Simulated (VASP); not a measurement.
# CdGe2 (R-3m) in VASP: single point with PBE

Aim: the single point of CdGe2 with PBE.

Program: VASP 6.6.1. These are calculated values, not measurements. Logs are shortened: lines on timing, memory, paths and dates and some standing lists are left out, and cuts for length are marked.

## Step 1: The cell of the first run

The structure is trigonal, space group R-3m (No. 166). Conventional cell: a = 3.969 Å, b = 3.969 Å, c = 15.435 Å, α = 90.00°, β = 90.00°, γ = 120.00°. Around Cd (site symmetry -3m) lie 8 Ge at 3.04 to 3.15 Å. Ge (site symmetry 3m) is surrounded by 3 Ge at 2.57 Å.

The cell comes from a database or a generator and needn't be the stable form of this composition.

## Step 2: Single point, PBE (Ca -> Cd on all its sites, cell and atoms relaxed)

Input file INCAR:

```
PREC     = Accurate       # precision mode
ENCUT    = 520            # plane-wave cutoff, eV
EDIFF    = 1E-7           # SCF threshold, eV
ISMEAR   = 0              # smearing method
SIGMA    = 0.1            # smearing width, eV
LREAL    = F              # projectors in reciprocal space
LASPH    = T              # aspherical terms in the spheres
NELM     = 100            # most SCF steps
ALGO     = Normal         # electronic algorithm
ISIF     = 2              # what is computed and relaxed
LWAVE    = F              # write WAVECAR
LCHARG   = F              # write CHGCAR
GGA      = PE             # functional
NBANDS   = 27             # bands
```

Input file KPOINTS:

```
Automatic mesh
0
Gamma
  6 6 6
```

Input file POSCAR:

```
CdGe2
1.0
    1.9846489601      1.1458376114      5.1448362685
   -1.9846489601      1.1458376114      5.1448362685
    0.0000000000     -2.2916752227      5.1448362685
Cd Ge
1 2
Direct
    0.0000000000      0.0000000000      0.0000000000
    0.7957670181      0.7957670181      0.7957670181
    0.2042329819      0.2042329819      0.2042329819
```

Potentials or basis: VASP PAW PBE potentials, release 64 (Cd, Ge_d).

Launch:

```bash
cat potpaw_PBE.64/Cd/POTCAR potpaw_PBE.64/Ge_d/POTCAR > POTCAR
mpirun -np 1 vasp_std > vasp.out
```

OUTCAR:

```text
PREC = Accurate
   ENCUT = 520
   EDIFF = 1E-7
   ISMEAR = 0
   LREAL = F
   LASPH = T
   NELM = 100
   ISIF = 2
   GGA = PE

 ion  position               nearest neighbor table
   1  0.000  0.000  0.000-   2 3.04   3 3.04   2 3.04   2 3.04   3 3.04   3 3.04   3 3.15   2 3.15

   2  0.796  0.796  0.796-   3 2.57   3 2.57   3 2.57   1 3.04   1 3.04   1 3.04   1 3.15
   3  0.204  0.204  0.204-   2 2.57   2 2.57   2 2.57   1 3.04   1 3.04   1 3.04   1 3.15

  LATTYP: Found a trigonal (rhomboedric) cell.
 ALAT       =     5.6321501717
 COS(alpha) =     0.7516587027

  Lattice vectors:

 A1 = (   1.9846489601,   1.1458376114,   5.1448362685)
 A2 = (  -1.9846489601,   1.1458376114,   5.1448362685)
 A3 = (   0.0000000000,  -2.2916752227,   5.1448362685)

Analysis of symmetry for initial positions (statically):
=====================================================================
 Subroutine PRICEL returns:
 Original cell was already a primitive cell.

 Routine SETGRP: Setting up the symmetry group for a
 trigonal (rhombohedral) supercell.

 Subroutine GETGRP returns: Found 12 space group operations
 (whereof 12 operations were pure point group operations)
 out of a pool of 12 trial point group operations.

The static configuration has the point symmetry D_3d.

Analysis of symmetry for dynamics (positions and initial velocities):
=====================================================================
 Subroutine PRICEL returns:
 Original cell was already a primitive cell.

 Routine SETGRP: Setting up the symmetry group for a
 trigonal (rhombohedral) supercell.

 Subroutine GETGRP returns: Found 12 space group operations
 (whereof 12 operations were pure point group operations)
 out of a pool of 12 trial point group operations.

The dynamic configuration has the point symmetry D_3d.

 Subroutine INISYM returns: Found 12 space group operations
 (whereof 12 operations are pure point group operations),
 and found     1 'primitive' translations

----------------------------------------------------------------------------------------

                                     Primitive cell

  volume of cell :      70.1988

  direct lattice vectors                    reciprocal lattice vectors
     1.984648960  1.145837611  5.144836268     0.251933722  0.145454002  0.064789882
    -1.984648960  1.145837611  5.144836268    -0.251933722  0.145454002  0.064789882
     0.000000000 -2.291675223  5.144836268     0.000000000 -0.290908005  0.064789882

  length of vectors
     5.632150172  5.632150172  5.632150172     0.298035562  0.298035562  0.298035562

  position of ions in fractional coordinates (direct lattice)
     0.000000000  0.000000000  0.000000000
     0.795767018  0.795767018  0.795767018
     0.204232982  0.204232982  0.204232982

  ion indices of the primitive-cell ions
   primitive index   ion index
                 1           1
                 2           2
                 3           3

----------------------------------------------------------------------------------------

 KPOINTS: Automatic mesh

Automatic generation of k-mesh.
 Grid dimensions read from file:
 generate k-points for:    6    6    6

 Generating k-lattice:

  Cartesian coordinates                     Fractional coordinates (reciprocal lattice)
     0.041988954  0.024242334  0.010798314     0.166666667  0.000000000  0.000000000
    -0.041988954  0.024242334  0.010798314     0.000000000  0.166666667  0.000000000
     0.000000000 -0.048484667  0.010798314     0.000000000  0.000000000  0.166666667

  Length of vectors
     0.049672594  0.049672594  0.049672594

  Shift w.r.t. Gamma in fractional coordinates (k-lattice)
     0.000000000  0.000000000  0.000000000

 Subroutine IBZKPT returns following result:
 ===========================================

 Found     32 irreducible k-points:

 Following reciprocal coordinates:
            Coordinates               Weight
  0.000000  0.000000  0.000000      1.000000
  0.166667  0.000000  0.000000      6.000000
  0.333333 -0.000000  0.000000      6.000000
  0.500000  0.000000  0.000000      3.000000
  0.166667  0.166667  0.000000      6.000000
  0.333333  0.166667  0.000000     12.000000
[... 16 lines left out ...]
  0.500000  0.500000  0.166667      6.000000
 -0.333333  0.500000  0.166667     12.000000
 [... further k-points ...]
   k-points           NKPTS =     32   k-points in BZ     NKDIM =     32   number of bands    NBANDS=     27
   number of dos      NEDOS =    301   number of ions     NIONS =      3
   total plane-waves  NPLWV =  74088
   dimension x,y,z NGX =    42 NGY =   42 NGZ =   42
   dimension x,y,z NGXF=    84 NGYF=   84 NGZF=   84
   ions per type =               1   2
   NGX,Y,Z   is equivalent  to a cutoff of  12.40, 12.40, 12.40 a.u.
   NGXF,Y,Z  is equivalent  to a cutoff of  24.79, 24.79, 24.79 a.u.
 SYSTEM =  unknown system
   PREC   = accura    normal or accurate (medium, high low for compatibility)
   ISTART =      0    job   : 0-new  1-cont  2-samecut
   ICHARG =      2    charge: 1-file 2-atom 10-const
   ISPIN  =      1    spin polarized calculation?
   LNONCOLLINEAR =      F non collinear calculations
   LSORBIT =      F    spin-orbit coupling
   LASPH  =      T    aspherical Exc in radial PAW
   ENCUT  =  520.0 eV  38.22 Ry    6.18 a.u.  10.47 10.47 10.47*2*pi/ulx,y,z
   NELM   =    100;   NELMIN=  2; NELMDL= -5     # of ELM steps
   EDIFF  = 0.1E-06   stopping-criterion for ELM
   LREAL  =      F    real-space projection
   EDIFFG = 0.1E-05   stopping-criterion for IOM
   NSW    =      0    number of steps for IOM
   IBRION =     -1    ionic relax: 0-MD 1-quasi-New 2-CG
   NFREE  =      0    steps in history (QN), initial steepest desc. (CG)
   ISIF   =      2    stress and relaxation
   ISYM   =      2    0-nonsym 1-usesym 2-fastsym
   POTIM  = 0.5000    time-step for ionic-motion
   TEBEG  =    0.0;   TEEND  =   0.0 temperature during run
   PSTRESS=    0.0 pullay stress
   NELECT =      40.0000    total number of electrons
   NUPDOWN=      -1.0000    fix difference up-down
   EMIN   =  10.00;   EMAX   =-10.00  energy-range for DOS
   EFERMI =   0.00;   METHOD = LEGACY
   ISMEAR =     0;   SIGMA  =   0.10  broadening in eV -4-tet -1-fermi 0-gaus
   EFERMI_NEDOS =   21; number of points for ismear=-14 and -15
   IALGO  =     38    algorithm
   IMIX   =      4    mixing-type and parameters
     AMIX     =   0.40;   BMIX     =  1.00
     AMIX_MAG =   1.60;   BMIX_MAG =  1.00
  volume/ion in A,a.u.               =      23.40       157.91
  Fermi-wavevector in a.u.,A,eV,Ry     =   1.357224  2.564782 25.062719  1.842058
  Thomas-Fermi vector in A             =   2.484161
   LORBIT       =      0    0 simple, 1 ext, 2 COOP (PROOUT), +10 PAW based schemes
   GGA     = PE    functional components
   LHFCALC =     F    Hartree Fock is set to
   AEXX    =    0.0000 exact exchange contribution
   IVDW    =     0    specifies the selected vdW correction
   LEPSILON=     F    determine dielectric tensor
   LRPA    =     F    only Hartree local field effects (RPA)
 non-spin polarized calculation
 Gauss-broadening in eV      SIGMA  =   0.10
  energy-cutoff  :      520.00
  volume of cell :       70.20
 maximum number of plane-waves:      1945
 NGX is ok and might be reduce to    42
   NGX = 21   NGY = 21   NGZ = 21

 number of electron      39.9999987 magnetization

 Free energy of the ion-electron system (eV)
  ---------------------------------------------------
  ext. energy  EPLUGINS =         0.00000000
  ---------------------------------------------------
  free energy    TOTEN  =        -9.18351646 eV

  energy without entropy =       -9.18048967  energy(sigma->0) =       -9.18200307

 E-fermi :   3.7245     XC(G=0): -10.1585

 val. band max:        3.6679599085   @ k =   0.3333   0.3333   0.3333
 cond. band min:       3.8293556791   @ k =  -0.1667   0.1667   0.0000
 fundamental gap:      0.1613957705
 Fermi energy:         3.7245375697

 k-point     1 :       0.0000    0.0000    0.0000
  band No.  band energies     occupation
      1     -20.8205      2.00000
      2     -20.8205      2.00000
      3     -20.7504      2.00000
      4     -20.7504      2.00000
      5     -20.7471      2.00000
      6     -20.6858      2.00000
[... 19 lines left out ...]
     26       9.4644      0.00000
     27      11.8794      0.00000

 k-point     2 :       0.1667    0.0000    0.0000
  band No.  band energies     occupation
      1     -20.8191      2.00000
      2     -20.8130      2.00000
      3     -20.7524      2.00000
      4     -20.7417      2.00000
      5     -20.7373      2.00000
      6     -20.6876      2.00000
[... 19 lines left out ...]
     26       9.8364      0.00000
     27      11.9856      0.00000

 k-point     3 :       0.3333   -0.0000    0.0000
  band No.  band energies     occupation
      1     -20.8156      2.00000
      2     -20.7924      2.00000
      3     -20.7555      2.00000
      4     -20.7208      2.00000
      5     -20.7203      2.00000
      6     -20.6923      2.00000
[... 19 lines left out ...]
     26      11.8168      0.00000
     27      12.1665      0.00000

 k-point     4 :       0.5000    0.0000    0.0000
  band No.  band energies     occupation
      1     -20.8136      2.00000
      2     -20.7773      2.00000
      3     -20.7482      2.00000
      4     -20.7362      2.00000
      5     -20.7001      2.00000
      6     -20.6800      2.00000
[... 19 lines left out ...]
     26      13.6629      0.00000
     27      13.9378      0.00000
[... 516 lines left out ...]
      4     -20.7222      2.00000
      5     -20.7045      2.00000
      6     -20.6877      2.00000
[... 19 lines left out ...]
     26      11.2535      0.00000
     27      12.6160      0.00000

 k-point    23 :       0.5000    0.5000    0.1667
  band No.  band energies     occupation
      1     -20.8157      2.00000
      2     -20.7920      2.00000
      3     -20.7553      2.00000
      4     -20.7209      2.00000
      5     -20.7206      2.00000
      6     -20.6923      2.00000
[... 19 lines left out ...]
     26      10.5820      0.00000
     27      11.1026      0.00000

 k-point    24 :      -0.3333    0.5000    0.1667
  band No.  band energies     occupation
      1     -20.8147      2.00000
      2     -20.7787      2.00000
      3     -20.7517      2.00000
      4     -20.7223      2.00000
      5     -20.7045      2.00000
      6     -20.6879      2.00000
[... 19 lines left out ...]
     26      10.6649      0.00000
     27      11.0968      0.00000

 [... further k-points ...]
[... 5 lines left out ...]
  --------------------------------------------------------------------------------------
  -------------------------------------------------------------------------------------
  Total        0.0745981      0.0745981      0.0059515     -0.0000000      0.0000000      0.0000000
  in kB        1.7025844      1.7025844      0.1358346     -0.0000000      0.0000000      0.0000000
  external PRESSURE =       1.1803344 kB  Pullay stress =       0.0000000 kB

 VOLUME and BASIS-vectors are now :
 -----------------------------------------------------------------------------
  energy-cutoff  :      520.00
  volume of cell :       70.20
      direct lattice vectors                 reciprocal lattice vectors
     1.984648960  1.145837611  5.144836268     0.251933722  0.145454002  0.064789882
    -1.984648960  1.145837611  5.144836268    -0.251933722  0.145454002  0.064789882
     0.000000000 -2.291675223  5.144836268     0.000000000 -0.290908005  0.064789882

 POSITION                                       TOTAL-FORCE (eV/Angst)
 -----------------------------------------------------------------------------------
      0.00000      0.00000      0.00000         0.000000     -0.000000      0.000000
      0.00000      0.00000     12.28227         0.000000      0.000000      0.045775
      0.00000      0.00000      3.15224         0.000000     -0.000000     -0.045775
 -----------------------------------------------------------------------------------
    total drift:                               -0.000000     -0.000000      0.000000

  FREE ENERGIE OF THE ION-ELECTRON SYSTEM (eV)
  ---------------------------------------------------
  free  energy   TOTEN  =        -9.1835164642 eV

  energy  without entropy=       -9.1804896748  energy(sigma->0) =       -9.18200307
```

It took 2.2 min on 1 thread of AMD EPYC 7R43 (Zen 3), shared host; peak memory 0.24 GiB.

What came out:

| Property | Result |
| --- | --- |
| Free energy | -9.1835 eV |
| Pressure | 0.1 GPa |
| Largest force | 0.046 eV/Å |
| Band gap on the k mesh | none (metal or under the smearing width) |

Forces on the atoms (eV/Å):
```
Cd   0.000  0.000  0.000
Ge   0.000  0.000  0.046
Ge   0.000  0.000 -0.046
```

Levels at points of the mesh, in eV from the Fermi level:
```tsv
k point	band 17	band 18	band 19	band 20	band 21	band 22	band 23	band 24
(0.00, 0.00, 0.00)	-5.25	-3.37	0.19	0.19	0.82	3.59	3.59	4.93
(0.50, 0.00, 0.00)	-7.70	-3.03	-1.74	-1.32	0.44	0.58	2.65	3.42
(0.50, 0.50, 0.00)	-6.71	-4.16	-2.72	-1.89	1.28	3.42	3.94	5.38
(0.50, 0.50, 0.50)	-7.42	-0.26	-0.13	-0.13	1.47	3.48	3.48	4.98
```
